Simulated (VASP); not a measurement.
# HfPbO3 (Pm-3m) in VASP: notebook

The runs below take HfPbO3 through single point, with PBEsol.

Everything below comes from runs of VASP 6.6.1. Logs are shortened: lines on timing, memory, paths and dates and some standing lists are left out, and cuts for length are marked.

**1. The cell of the first run**

It takes space group Pm-3m (No. 221, cubic). Conventional cell: a = 4.077 Å, b = 4.077 Å, c = 4.077 Å, α = 90.00°, β = 90.00°, γ = 90.00°. Hf (site symmetry m-3m) has 6 O at 2.04 Å within 2.7 Å. Pb (site symmetry m-3m) has 12 O at 2.88 Å and 8 Hf at 3.53 Å within 3.8 Å. O (site symmetry 4/mmm) has 2 Hf at 2.04 Å within 2.7 Å.

**2. Single point, PBEsol (volume scaled by 0.97)**

The input, INCAR:

```
ALGO = Normal
EDIFF = 1E-6
ENCUT = 520
GGA = PS
ISIF = 2
ISMEAR = 0
LASPH = True
LCHARG = True
LELF = True
LREAL = False
LVHAR = True
LWAVE = False
NBANDS = 29
NELM = 100
PREC = Accurate
SIGMA = 0.02
```

The input, KPOINTS:

```
k-points
0
Gamma
  8 8 8
```

The input, POSCAR:

```
HfPbO3
1.0
    4.0772472732      0.0000000000      0.0000000000
    0.0000000000      4.0772472732      0.0000000000
    0.0000000000      0.0000000000      4.0772472732
Hf Pb O
1 1 3
Direct
    0.5000000000      0.5000000000      0.5000000000
    0.0000000000      0.0000000000      0.0000000000
    0.0000000000      0.5000000000      0.5000000000
    0.5000000000      0.0000000000      0.5000000000
    0.5000000000      0.5000000000      0.0000000000
```

Potentials or basis: VASP PAW PBE potentials, release 64 (Hf_pv, Pb_d, O).

Command:

```console
cat potpaw_PBE.64/Hf_pv/POTCAR potpaw_PBE.64/Pb_d/POTCAR potpaw_PBE.64/O/POTCAR > POTCAR
mpirun -np 1 vasp_std > vasp.out
```

OUTCAR:

```text
EDIFF = 1E-6
   ENCUT = 520
   GGA = PS
   ISIF = 2
   ISMEAR = 0
   LASPH = True
   LREAL = False
   NELM = 100
   PREC = Accurate

 ion  position               nearest neighbor table
   1  0.500  0.500  0.500-   3 2.04   4 2.04   5 2.04   5 2.04   4 2.04   3 2.04   2 3.53   2 3.53
                             2 3.53   2 3.53   2 3.53   2 3.53   2 3.53   2 3.53
   2  0.000  0.000  0.000-   3 2.88   4 2.88   5 2.88   3 2.88   4 2.88   3 2.88   5 2.88   3 2.88
                             4 2.88   5 2.88   4 2.88   5 2.88   1 3.53   1 3.53   1 3.53   1 3.53
   3  0.000  0.500  0.500-   1 2.04   1 2.04   2 2.88   2 2.88   2 2.88   2 2.88
   4  0.500  0.000  0.500-   1 2.04   1 2.04   2 2.88   2 2.88   2 2.88   2 2.88
   5  0.500  0.500  0.000-   1 2.04   1 2.04   2 2.88   2 2.88   2 2.88   2 2.88

  LATTYP: Found a simple cubic cell.
 ALAT       =     4.0772472732

  Lattice vectors:

 A1 = (   4.0772472732,   0.0000000000,   0.0000000000)
 A2 = (   0.0000000000,   4.0772472732,   0.0000000000)
 A3 = (   0.0000000000,   0.0000000000,   4.0772472732)

Analysis of symmetry for initial positions (statically):
=====================================================================
 Subroutine PRICEL returns:
 Original cell was already a primitive cell.

 Routine SETGRP: Setting up the symmetry group for a
 simple cubic supercell.

 Subroutine GETGRP returns: Found 48 space group operations
 (whereof 48 operations were pure point group operations)
 out of a pool of 48 trial point group operations.

The static configuration has the point symmetry O_h .

Analysis of symmetry for dynamics (positions and initial velocities):
=====================================================================
 Subroutine PRICEL returns:
 Original cell was already a primitive cell.

 Routine SETGRP: Setting up the symmetry group for a
 simple cubic supercell.

 Subroutine GETGRP returns: Found 48 space group operations
 (whereof 48 operations were pure point group operations)
 out of a pool of 48 trial point group operations.

The dynamic configuration has the point symmetry O_h .

 Subroutine INISYM returns: Found 48 space group operations
 (whereof 48 operations are pure point group operations),
 and found     1 'primitive' translations

----------------------------------------------------------------------------------------

                                     Primitive cell

  volume of cell :      67.7799

  direct lattice vectors                    reciprocal lattice vectors
     4.077247273  0.000000000  0.000000000     0.245263516  0.000000000  0.000000000
     0.000000000  4.077247273  0.000000000     0.000000000  0.245263516  0.000000000
     0.000000000  0.000000000  4.077247273     0.000000000  0.000000000  0.245263516

  length of vectors
     4.077247273  4.077247273  4.077247273     0.245263516  0.245263516  0.245263516

  position of ions in fractional coordinates (direct lattice)
     0.500000000  0.500000000  0.500000000
     0.000000000  0.000000000  0.000000000
     0.000000000  0.500000000  0.500000000
     0.500000000  0.000000000  0.500000000
     0.500000000  0.500000000  0.000000000

  ion indices of the primitive-cell ions
   primitive index   ion index
                 1           1
                 2           2
                 3           3
                 4           4
                 5           5

----------------------------------------------------------------------------------------

 KPOINTS: k-points

Automatic generation of k-mesh.
 Grid dimensions read from file:
 generate k-points for:    8    8    8

 Generating k-lattice:

  Cartesian coordinates                     Fractional coordinates (reciprocal lattice)
     0.030657939  0.000000000  0.000000000     0.125000000  0.000000000  0.000000000
     0.000000000  0.030657939  0.000000000     0.000000000  0.125000000  0.000000000
     0.000000000  0.000000000  0.030657939     0.000000000  0.000000000  0.125000000

  Length of vectors
     0.030657939  0.030657939  0.030657939

[... 46 lines left out ...]

 Free energy of the ion-electron system (eV)
  ---------------------------------------------------
  ext. energy  EPLUGINS =         0.00000000
  ---------------------------------------------------
  free energy    TOTEN  =       -43.03162472 eV

  energy without entropy =      -43.03162472  energy(sigma->0) =      -43.03162472

 E-fermi :   4.6144     XC(G=0): -11.5207

 val. band max:        4.4243750958   @ k =   0.5000   0.0000   0.0000
 cond. band min:       6.8213419851   @ k =   0.5000   0.0000   0.0000
 fundamental gap:      2.3969668893
 Fermi energy:         4.6143954321

 k-point     1 :       0.0000    0.0000    0.0000
  band No.  band energies     occupation
      1     -24.0971      2.00000
      2     -24.0971      2.00000
      3     -24.0971      2.00000
      4     -12.9009      2.00000
      5     -12.1130      2.00000
      6     -12.1130      2.00000
[... 21 lines left out ...]
     28      13.1535      0.00000
     29      13.1535      0.00000

 k-point     2 :       0.1250    0.0000    0.0000
  band No.  band energies     occupation
      1     -24.1245      2.00000
      2     -24.0963      2.00000
      3     -24.0963      2.00000
      4     -12.8203      2.00000
      5     -12.0902      2.00000
      6     -12.0324      2.00000
[... 21 lines left out ...]
     28      13.2592      0.00000
     29      13.8194      0.00000

 k-point     3 :       0.2500    0.0000    0.0000
  band No.  band energies     occupation
      1     -24.1894      2.00000
      2     -24.0944      2.00000
      3     -24.0944      2.00000
      4     -12.6581      2.00000
      5     -12.0304      2.00000
      6     -11.8012      2.00000
[... 21 lines left out ...]
     28      13.4464      0.00000
     29      14.7606      0.00000

 k-point     4 :       0.3750    0.0000    0.0000
  band No.  band energies     occupation
      1     -24.2525      2.00000
      2     -24.0925      2.00000
      3     -24.0925      2.00000
      4     -12.5343      2.00000
      5     -11.9610      2.00000
      6     -11.5448      2.00000
[... 597 lines left out ...]
     28      14.7542      0.00000
     29      16.8177      0.00000

 k-point    23 :       0.3750    0.3750    0.1250
  band No.  band energies     occupation
      1     -24.2456      2.00000
      2     -24.2448      2.00000
      3     -24.1145      2.00000
      4     -12.2526      2.00000
      5     -11.4266      2.00000
      6     -11.3943      2.00000
[... 21 lines left out ...]
     28      14.7349      0.00000
     29      16.9702      0.00000

 k-point    24 :       0.5000    0.3750    0.1250
  band No.  band energies     occupation
      1     -24.2706      2.00000
      2     -24.2442      2.00000
      3     -24.1136      2.00000
      4     -12.2612      2.00000
      5     -11.3927      2.00000
      6     -11.3231      2.00000
[... 21 lines left out ...]
     28      14.6182      0.00000
     29      17.0296      0.00000

 [... further k-points ...]
[... 5 lines left out ...]
  --------------------------------------------------------------------------------------
  -------------------------------------------------------------------------------------
  Total        1.7577941      1.7577941      1.7577941      0.0000000     -0.0000000      0.0000000
  in kB       41.5506134     41.5506134     41.5506134      0.0000000     -0.0000000      0.0000000
  external PRESSURE =      41.5506134 kB  Pullay stress =       0.0000000 kB

 VOLUME and BASIS-vectors are now :
 -----------------------------------------------------------------------------
  energy-cutoff  :      520.00
  volume of cell :       67.78
      direct lattice vectors                 reciprocal lattice vectors
     4.077247273  0.000000000  0.000000000     0.245263516  0.000000000  0.000000000
     0.000000000  4.077247273  0.000000000     0.000000000  0.245263516  0.000000000
     0.000000000  0.000000000  4.077247273     0.000000000  0.000000000  0.245263516

 POSITION                                       TOTAL-FORCE (eV/Angst)
 -----------------------------------------------------------------------------------
      2.03862      2.03862      2.03862         0.000000      0.000000      0.000000
      0.00000      0.00000      0.00000         0.000000      0.000000      0.000000
      0.00000      2.03862      2.03862         0.000000      0.000000      0.000000
      2.03862      0.00000      2.03862         0.000000      0.000000      0.000000
      2.03862      2.03862      0.00000         0.000000      0.000000      0.000000
 -----------------------------------------------------------------------------------
    total drift:                                0.000000      0.000000     -0.000000

  FREE ENERGIE OF THE ION-ELECTRON SYSTEM (eV)
  ---------------------------------------------------
  free  energy   TOTEN  =       -43.0316247163 eV

  energy  without entropy=      -43.0316247163  energy(sigma->0) =      -43.03162472
```

It took 49 s on 1 thread of Intel Xeon 6975P-C, shared host; peak memory 0.21 GiB.

Results:

- Free energy: -43.0316 eV
- Pressure: 4.2 GPa
- Band gap on the k mesh: 2.40 eV, direct

Levels at points of the mesh, in eV from the valence-band top:
| k point | band 18 | band 19 | band 20 | band 21 | band 22 | band 23 | band 24 | band 25 |
| --- | --- | --- | --- | --- | --- | --- | --- | --- |
| (0.00, 0.00, 0.00) | -1.18 | -0.49 | -0.49 | -0.49 | 4.17 | 4.17 | 4.17 | 6.77 |
| (0.50, 0.00, 0.00) | -1.43 | -0.54 | -0.54 | 0.00 | 2.40 | 4.22 | 5.36 | 5.36 |
| (0.50, 0.50, 0.00) | -2.30 | -1.57 | -1.01 | -0.09 | 4.43 | 4.60 | 4.60 | 6.71 |
| (0.50, 0.50, 0.50) | -4.13 | -0.12 | -0.12 | -0.12 | 5.96 | 5.96 | 5.96 | 8.32 |

Caveat: the cell differs from its parent crystal (volume scaled by 0.97); the PAW data sets were made with another functional, which shifts forces and pressure a little; spin-orbit coupling is left out, which moves the levels of the heavy elements. A k mesh can miss the band edges.

**3. Single point, PBEsol**

This run uses another cell than the first one, of 13.98 Å³/atom, 1.031 times its volume.

The input, INCAR:

```
SYSTEM = HfPbO3
  PREC = Accurate
  ENCUT = 520
  EDIFF = 1E-7
  ISMEAR = 0
  SIGMA = 0.02
  LREAL = .FALSE.
  LASPH = .TRUE.
  NELM = 60
  ALGO = Normal
  ISIF = 2
  LWAVE = .FALSE.
  LCHARG = .TRUE.
  GGA = PS
  LELF = .TRUE.
  LVHAR = .TRUE.
  NBANDS = 29
```

The input, KPOINTS:

```
Automatic mesh
0
G
  8 8 8
  0 0 0
```

POSCAR, as its differences from that of step 2:

```diff
@@ -2,5 +2,5 @@
 1.0
-    4.0772472732      0.0000000000      0.0000000000
-    0.0000000000      4.0772472732      0.0000000000
-    0.0000000000      0.0000000000      4.0772472732
+    4.1188547110      0.0000000000      0.0000000000
+    0.0000000000      4.1188547110      0.0000000000
+    0.0000000000      0.0000000000      4.1188547110
 Hf Pb O
```

Potentials or basis: VASP PAW PBE potentials, release 64 (Hf_pv, Pb_d, O).

Command:

```console
cat potpaw_PBE.64/Hf_pv/POTCAR potpaw_PBE.64/Pb_d/POTCAR potpaw_PBE.64/O/POTCAR > POTCAR
mpirun -np 1 vasp_std > vasp.out
```

Wall time 48 s (1 thread of Intel Xeon 6975P-C, shared host); peak memory 0.22 GiB.

It converged, with:

```yaml
Free_energy: -43.0505 eV
Pressure: -1.5 GPa
Band_gap_on_the_k_mesh: 2.39 eV, direct
```

Levels at points of the mesh, in eV from the valence-band top:
```tsv
k point	band 17	band 18	band 19	band 20	band 21	band 22	band 23	band 24	band 25	band 26
(0.00, 0.00, 0.00)	-1.04	-1.04	-0.46	-0.46	-0.46	4.17	4.17	4.17	6.61	6.61
(0.50, 0.00, 0.00)	-1.75	-1.29	-0.49	-0.49	0.00	2.39	4.23	5.28	5.28	7.32
(0.50, 0.50, 0.00)	-2.13	-2.13	-1.54	-1.00	0.00	4.40	4.53	4.53	6.59	6.59
(0.50, 0.50, 0.50)	-3.94	-3.94	-0.03	-0.03	-0.03	5.85	5.85	5.85	8.13	8.13
```

Caveat: the PAW data sets were made with another functional, which shifts forces and pressure a little; spin-orbit coupling is left out, which moves the levels of the heavy elements. A k mesh can miss the band edges.

**4. Single point, PBEsol**

This run uses another cell than the first one, of 13.98 Å³/atom, 1.031 times its volume.

The input, INCAR:

```
PREC     = Accurate       # precision mode
ENCUT    = 520            # plane-wave cutoff, eV
EDIFF    = 1E-7           # SCF threshold, eV
ISMEAR   = 0              # smearing method
SIGMA    = 0.02           # smearing width, eV
LREAL    = False          # projectors in reciprocal space
LASPH    = True           # aspherical terms in the spheres
NELM     = 60             # most SCF steps
ALGO     = Normal         # electronic algorithm
ISIF     = 2              # what is computed and relaxed
LWAVE    = False          # write WAVECAR
LCHARG   = False          # write CHGCAR
GGA      = PS             # functional
NBANDS   = 29             # bands
```

The input, KPOINTS:

```
regular mesh
0
Gamma
  8 8 8
```

POSCAR is that of step 3.

Command:

```console
cat potpaw_PBE.64/Hf_pv/POTCAR potpaw_PBE.64/Pb_d/POTCAR potpaw_PBE.64/O/POTCAR > POTCAR
mpirun -np 1 vasp_std > vasp.out
```

Wall time 48 s (1 thread of Intel Xeon 6975P-C, shared host); peak memory 0.22 GiB.

Results (log left out):

```yaml
Free_energy: -43.0505 eV
Pressure: -1.5 GPa
Band_gap_on_the_k_mesh: 2.39 eV, direct
```

Levels at points of the mesh, in eV from the valence-band top:
| k point | band 18 | band 19 | band 20 | band 21 | band 22 | band 23 | band 24 | band 25 |
| --- | --- | --- | --- | --- | --- | --- | --- | --- |
| (0.00, 0.00, 0.00) | -1.04 | -0.46 | -0.46 | -0.46 | 4.17 | 4.17 | 4.17 | 6.61 |
| (0.50, 0.00, 0.00) | -1.29 | -0.49 | -0.49 | 0.00 | 2.39 | 4.23 | 5.28 | 5.28 |
| (0.50, 0.50, 0.00) | -2.13 | -1.54 | -1.00 | 0.00 | 4.40 | 4.53 | 4.53 | 6.59 |
| (0.50, 0.50, 0.50) | -3.94 | -0.03 | -0.03 | -0.03 | 5.85 | 5.85 | 5.85 | 8.13 |

Caveat: the PAW data sets were made with another functional, which shifts forces and pressure a little; spin-orbit coupling is left out, which moves the levels of the heavy elements.

**5. Single point, PBEsol (volume scaled by 1.03)**

The input, INCAR:

```
PREC = Accurate
ENCUT = 520
EDIFF = 1E-7
ISMEAR = 0
SIGMA = 0.02
LREAL = False
LASPH = True
NELM = 100
ALGO = Normal
ISIF = 2
LWAVE = False
LCHARG = True
GGA = PS
LELF = True
LVHAR = True
NBANDS = 29
```

The input, KPOINTS:

```
Automatic mesh
0
Gamma
  8 8 8
```

POSCAR, as its differences from that of step 4:

```diff
@@ -2,5 +2,5 @@
 1.0
-    4.1188547110      0.0000000000      0.0000000000
-    0.0000000000      4.1188547110      0.0000000000
-    0.0000000000      0.0000000000      4.1188547110
+    4.1596381030      0.0000000000      0.0000000000
+    0.0000000000      4.1596381030      0.0000000000
+    0.0000000000      0.0000000000      4.1596381030
 Hf Pb O
```

Command:

```console
cat potpaw_PBE.64/Hf_pv/POTCAR potpaw_PBE.64/Pb_d/POTCAR potpaw_PBE.64/O/POTCAR > POTCAR
mpirun -np 1 vasp_std > vasp.out
```

Run time: 55 s. Hardware: 1 thread of Intel Xeon 6975P-C, shared host; peak memory 0.22 GiB.

The run converged. Its results:

| Quantity | Value |
| --- | --- |
| Free energy | -43.0006 eV |
| Pressure | -6.4 GPa |
| Band gap on the k mesh | 2.31 eV, indirect (least direct gap 2.38 eV) |

Levels at points of the mesh, in eV from the valence-band top:
```csv
k point,band 19,band 20,band 21,band 22,band 23,band 24
"(0.00, 0.00, 0.00)",-0.50,-0.50,-0.50,4.09,4.09,4.09
"(0.50, 0.00, 0.00)",-0.51,-0.51,-0.07,2.31,4.15,5.13
"(0.50, 0.50, 0.00)",-1.59,-1.06,0.00,4.29,4.39,4.39
"(0.50, 0.50, 0.50)",-0.02,-0.02,-0.02,5.66,5.66,5.66
```

Caveat: the cell differs from its parent crystal (volume scaled by 1.03); the PAW data sets were made with another functional, which shifts forces and pressure a little; spin-orbit coupling is left out, which moves the levels of the heavy elements. A k mesh can miss the band edges.

**6. Single point, PBEsol (volume scaled by 1.06)**

The input, INCAR:

```
SYSTEM = HfPbO3
PREC = Accurate
ENCUT = 520
EDIFF = 1E-6
ISMEAR = 0
SIGMA = 0.02
LREAL = .FALSE.
LASPH = .TRUE.
NELM = 80
ALGO = Normal
ISIF = 2
LWAVE = .FALSE.
LCHARG = .FALSE.
GGA = PS
NBANDS = 29
```

The input, KPOINTS:

```
regular mesh
0
G
  8 8 8
  0 0 0
```

POSCAR, as its differences from that of step 5:

```diff
@@ -2,5 +2,5 @@
 1.0
-    4.1596381030      0.0000000000      0.0000000000
-    0.0000000000      4.1596381030      0.0000000000
-    0.0000000000      0.0000000000      4.1596381030
+    4.1996370770      0.0000000000      0.0000000000
+    0.0000000000      4.1996370770      0.0000000000
+    0.0000000000      0.0000000000      4.1996370770
 Hf Pb O
```

Potentials or basis: VASP PAW PBE potentials, release 64 (Hf_pv, Pb_d, O).

Command:

```console
cat potpaw_PBE.64/Hf_pv/POTCAR potpaw_PBE.64/Pb_d/POTCAR potpaw_PBE.64/O/POTCAR > POTCAR
mpirun -np 1 vasp_std > vasp.out
```

Run time: 48 s. Hardware: 1 thread of Intel Xeon 6975P-C, shared host; peak memory 0.22 GiB.

It converged, with:

```
Free energy            : -42.8924 eV
Pressure               : -10.4 GPa
Band gap on the k mesh : 2.22 eV, indirect (least direct gap 2.36 eV)
```

Levels at points of the mesh, in eV from the valence-band top:
```csv
k point,band 17,band 18,band 19,band 20,band 21,band 22,band 23,band 24,band 25,band 26
"(0.00, 0.00, 0.00)",-0.95,-0.95,-0.53,-0.53,-0.53,4.01,4.01,4.01,6.18,6.18
"(0.50, 0.00, 0.00)",-1.74,-1.19,-0.53,-0.53,-0.14,2.22,4.07,4.98,4.98,6.87
"(0.50, 0.50, 0.00)",-1.98,-1.98,-1.64,-1.12,0.00,4.18,4.25,4.25,6.21,6.21
"(0.50, 0.50, 0.50)",-3.75,-3.75,-0.02,-0.02,-0.02,5.48,5.48,5.48,7.61,7.61
```

Caveat: the cell differs from its parent crystal (volume scaled by 1.06); the PAW data sets were made with another functional, which shifts forces and pressure a little; spin-orbit coupling is left out, which moves the levels of the heavy elements. A k mesh can miss the band edges.

**7. Summary**

| cell | gap on the mesh (eV) | pressure (GPa) |
| --- | --- | --- |
| a = 4.077 Å, 5 atoms | 2.40 | 4.2 |
| a = 4.119 Å, 5 atoms | 2.39 | -1.5 |
| a = 4.160 Å, 5 atoms | 2.31 | -6.4 |
| a = 4.200 Å, 5 atoms | 2.22 | -10.4 |

Alike in all rows: task single point; level PBEsol; potentials or basis VASP PAW PBE potentials, release 64 (Hf_pv, Pb_d, O); no spin polarisation; k mesh 8 × 8 × 8; cutoff (eV) 520; smearing gaussian 0.02 eV.

Caveats: the PAW data sets were made with another functional, which shifts forces and pressure a little; spin-orbit coupling is left out, which moves the levels of the heavy elements.

Absolute energies hang on the potentials; compare differences alone.
